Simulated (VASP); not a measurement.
# CaZn2Sb2 (P-3m1) in VASP: further runs, part 2 of 2

VASP 6.6.1.

### 3 Single point, r2SCAN

This run uses another cell than the first one, of 23.98 Å³/atom.

The input, POSCAR:

```
CaZn2Sb2
1.0
    4.3542997289     -0.0000000029      0.0000000000
   -2.1771498620      3.7709341824      0.0000000000
    0.0000000000      0.0000000000      7.3023426300
Ca Zn Sb
1 2 2
Direct
    0.0000000000      0.0000000000      0.0000000000
    0.3333333333      0.6666666667      0.6308664827
    0.6666666667      0.3333333333      0.3691335173
    0.3333333333      0.6666666667      0.2556883643
    0.6666666667      0.3333333333      0.7443116357
```

The input, INCAR.step1:

```
SYSTEM = CaZn2Sb2
ALGO = Normal
EDIFF = 1E-4
ENCUT = 520
GGA = PE
ISMEAR = -1
LASPH = .True.
LCHARG = .False.
LREAL = .False.
LWAVE = .True.
NBANDS = 30
NELM = 80
PREC = Accurate
SIGMA = 0.1
```

The input, INCAR.step2:

```
SYSTEM = CaZn2Sb2
ALGO = Normal
EDIFF = 1E-6
ENCUT = 520
ISIF = 2
ISMEAR = -1
ISTART = 1
LASPH = .True.
LCHARG = .True.
LELF = .True.
LMIXTAU = .True.
LREAL = .False.
LVHAR = .True.
LWAVE = .False.
METAGGA = R2SCAN
NBANDS = 30
NELM = 80
PREC = Accurate
SIGMA = 0.1
```

The input, KPOINTS:

```
k-points
0
Gamma
  9 9 5
  0 0 0
```

Potentials or basis: VASP PAW PBE potentials, release 64 (Ca_sv, Zn, Sb).

The run is started by

```
$ cat potpaw_PBE.64/Ca_sv/POTCAR potpaw_PBE.64/Zn/POTCAR potpaw_PBE.64/Sb/POTCAR > POTCAR
$ cp INCAR.step1 INCAR
$ mpirun -np 1 vasp_std > vasp.out
$ cp INCAR.step2 INCAR
$ mpirun -np 1 vasp_std > vasp.out
```

OUTCAR:

```text
SYSTEM = CaZn2Sb2
   EDIFF = 1E-6
   ENCUT = 520
   ISIF = 2
   ISMEAR = -1
   ISTART = 1
   LASPH = .True.
   LREAL = .False.
   METAGGA = R2SCAN
   NELM = 80
   PREC = Accurate

 ion  position               nearest neighbor table
   1  0.000  0.000  0.000-   4 3.13   5 3.13   5 3.13   4 3.13   5 3.13   4 3.13
   2  0.333  0.667  0.631-   5 2.65   5 2.65   5 2.65   4 2.74
   3  0.667  0.333  0.369-   4 2.65   4 2.65   4 2.65   5 2.74
   4  0.333  0.667  0.256-   3 2.65   3 2.65   3 2.65   2 2.74   1 3.13   1 3.13   1 3.13
   5  0.667  0.333  0.744-   2 2.65   2 2.65   2 2.65   3 2.74   1 3.13   1 3.13   1 3.13

  LATTYP: Found a hexagonal cell.
[... 994 lines left out ...]
  -------------------------------------------------------------------------------------
  Total        2.9268467      2.9268467      2.5989497     -0.0000000      0.0000000     -0.0000000
  in kB       39.1093927     39.1093927     34.7279363     -0.0000000      0.0000000     -0.0000000
  external PRESSURE =      37.6489072 kB  Pullay stress =       0.0000000 kB

 VOLUME and BASIS-vectors are now :
 -----------------------------------------------------------------------------
  energy-cutoff  :      520.00
  volume of cell :      119.90
      direct lattice vectors                 reciprocal lattice vectors
     4.354299729 -0.000000003  0.000000000     0.229658054  0.132593139  0.000000000
    -2.177149862  3.770934182  0.000000000     0.000000000  0.265186278  0.000000000
     0.000000000  0.000000000  7.302342630     0.000000000  0.000000000  0.136942355

 POSITION                                       TOTAL-FORCE (eV/Angst)
 -----------------------------------------------------------------------------------
      0.00000      0.00000      0.00000         0.000000      0.000000      0.000000
      0.00000      2.51396      4.60680         0.000000      0.000000     -0.000047
      2.17715      1.25698      2.69554        -0.000000     -0.000000      0.000047
      0.00000      2.51396      1.86712         0.000000      0.000000     -0.006919
      2.17715      1.25698      5.43522         0.000000      0.000000      0.006919
 -----------------------------------------------------------------------------------
    total drift:                               -0.000000     -0.000000      0.000000

  FREE ENERGIE OF THE ION-ELECTRON SYSTEM (eV)
  ---------------------------------------------------
  free  energy   TOTEN  =       -78.9454979055 eV

  energy  without entropy=      -78.9409892036  energy(sigma->0) =      -78.94324355
```

OSZICAR.step1:

```text
N       E                     dE             d eps       ncg     rms          rms(c)
DAV:   1     0.302244075522E+03    0.30224E+03   -0.19695E+04  3000   0.156E+03
DAV:   2     0.497439153564E+01   -0.29727E+03   -0.29031E+03  3132   0.362E+02
DAV:   3    -0.144631125468E+02   -0.19438E+02   -0.19133E+02  3594   0.993E+01
DAV:   4    -0.153206581083E+02   -0.85755E+00   -0.85273E+00  4932   0.156E+01
DAV:   5    -0.153367101787E+02   -0.16052E-01   -0.16044E-01  3638   0.192E+00    0.665E+00
DAV:   6    -0.145340047273E+02    0.80271E+00   -0.37474E+00  3934   0.310E+01    0.517E+00
DAV:   7    -0.145141546354E+02    0.19850E-01   -0.66620E-01  3534   0.681E+00    0.273E+00
DAV:   8    -0.145135655505E+02    0.58908E-03   -0.36655E-02  3918   0.148E+00    0.690E-01
DAV:   9    -0.145139467366E+02   -0.38119E-03   -0.52042E-03  4000   0.876E-01    0.101E-01
DAV:  10    -0.145140288808E+02   -0.82144E-04   -0.10206E-03  3748   0.287E-01    0.551E-02
DAV:  11    -0.145141489327E+02   -0.12005E-03   -0.30143E-04  2888   0.712E-02    0.214E-02
DAV:  12    -0.145141579897E+02   -0.90569E-05   -0.21367E-05  2020   0.262E-02
   1 F= -.14514158E+02 E0= -.14509148E+02  d E =-.100197E-01
```

It took 12 min on 1 thread of Intel Xeon 8259CL, shared host; peak memory 0.37 GiB.

What came out:

```
Free energy            : -78.9455 eV
Pressure               : 3.8 GPa
Largest force          : 0.007 eV/Å
Band gap on the k mesh : 0.27 eV
```

Forces on the atoms (eV/Å):
```
Ca   0.000  0.000  0.000
Zn   0.000  0.000  0.000
Zn   0.000  0.000  0.000
Sb   0.000  0.000 -0.007
Sb   0.000  0.000  0.007
```

Stress tensor (GPa, compression positive):
```
3.91 0.00 0.00
0.00 3.91 0.00
0.00 0.00 3.47
```

Caveat: the cell stands under pressure; semilocal functionals underestimate gaps, and a narrow one can read as zero; the PAW data sets were made with another functional, which shifts forces and pressure a little; spin-orbit coupling is left out, which moves the levels of the heavy elements. A k mesh can miss the band edges.

### 4 Single point, r2SCAN

This run uses another cell than the first one, of 24.49 Å³/atom.

The input, POSCAR:

```
CaZn2Sb2
1.0
    4.3849648207      0.0000000000      0.0000000000
   -2.1924824103      3.7974909294      0.0000000000
    0.0000000000      0.0000000000      7.3537692700
Ca Zn Sb
1 2 2
Direct
    0.0000000000      0.0000000000      0.0000000000
    0.3333333333      0.6666666667      0.6315419416
    0.6666666667      0.3333333333      0.3684580584
    0.3333333333      0.6666666667      0.2568158764
    0.6666666667      0.3333333333      0.7431841236
```

The input, INCAR.step1:

```
SYSTEM = CaZn2Sb2
PREC = Accurate
ENCUT = 520
ISMEAR = -1
SIGMA = 0.1
LREAL = .False.
LASPH = .True.
NELM = 60
NBANDS = 30
GGA = PE
ALGO = Normal
EDIFF = 1E-4
LWAVE = .True.
LCHARG = .False.
```

The input, INCAR.step2:

```
SYSTEM = CaZn2Sb2
PREC = Accurate
ENCUT = 520
EDIFF = 1E-7
ISMEAR = -1
SIGMA = 0.1
LREAL = .False.
LASPH = .True.
NELM = 60
ALGO = Normal
ISIF = 2
LWAVE = .False.
LCHARG = .False.
METAGGA = R2SCAN
LMIXTAU = .True.
NBANDS = 30
ISTART = 1
```

The input, KPOINTS:

```
Automatic mesh
0
Gamma
  9 9 5
  0 0 0
```

The run is started by

```
$ cat potpaw_PBE.64/Ca_sv/POTCAR potpaw_PBE.64/Zn/POTCAR potpaw_PBE.64/Sb/POTCAR > POTCAR
$ cp INCAR.step1 INCAR
$ mpirun -np 1 vasp_std > vasp.out
$ cp INCAR.step2 INCAR
$ mpirun -np 1 vasp_std > vasp.out
```

Wall time 19 min (1 thread of Intel Xeon 8259CL, shared host); peak memory 0.42 GiB.

The run converged. Its results:

```yaml
Free_energy: -78.9965 eV
Pressure: 2.4 GPa
Largest_force: 0.030 eV/Å
Band_gap_on_the_k_mesh: 0.21 eV
```

Forces on the atoms (eV/Å):
```
Ca   0.000  0.000  0.000
Zn   0.000  0.000 -0.030
Zn   0.000  0.000  0.030
Sb   0.000  0.000 -0.005
Sb   0.000  0.000  0.005
```

Stress tensor (GPa, compression positive):
```
2.53 0.00 0.00
0.00 2.53 0.00
0.00 0.00 2.23
```

Levels at points of the mesh, in eV from the valence-band top:
```csv
k point,band 18,band 19,band 20,band 21,band 22,band 23,band 24,band 25,band 26,band 27
"(0.00, 0.00, 0.00)",-1.55,-1.55,-0.11,0.00,0.00,0.21,1.68,2.16,2.23,2.23
```

Caveat: semilocal functionals underestimate gaps, and a narrow one can read as zero; the PAW data sets were made with another functional, which shifts forces and pressure a little; spin-orbit coupling is left out, which moves the levels of the heavy elements.

### 5 Overview

| cell | k mesh | gap on the mesh (eV) | pressure (GPa) | largest force (eV/Å) |
| --- | --- | --- | --- | --- |
| a = 4.445, b = 4.445, c = 7.455 Å, angles 90.0, 90.0, 120.0°, 5 atoms, atomic positions A | 8 × 8 × 5 | 0.10 | 0.2 | 0.01 |
| a = 4.354, b = 4.354, c = 7.302 Å, angles 90.0, 90.0, 120.0°, 5 atoms, atomic positions B | 9 × 9 × 5 | 0.27 | 3.8 | 0.01 |
| a = 4.385, b = 4.385, c = 7.354 Å, angles 90.0, 90.0, 120.0°, 5 atoms, atomic positions C | 9 × 9 × 5 | 0.21 | 2.4 | 0.03 |

Alike in all rows: task single point; level r2SCAN; potentials or basis VASP PAW PBE potentials, release 64 (Ca_sv, Zn, Sb); no spin polarisation; cutoff (eV) 520; smearing fermi-dirac 0.1 eV.

Caveats: semilocal functionals underestimate gaps, and a narrow one can read as zero; the PAW data sets were made with another functional, which shifts forces and pressure a little; spin-orbit coupling is left out, which moves the levels of the heavy elements; the cell stands under pressure (at least some runs).

Total energies depend on the potentials used, so only differences within one code and one set of settings carry meaning.
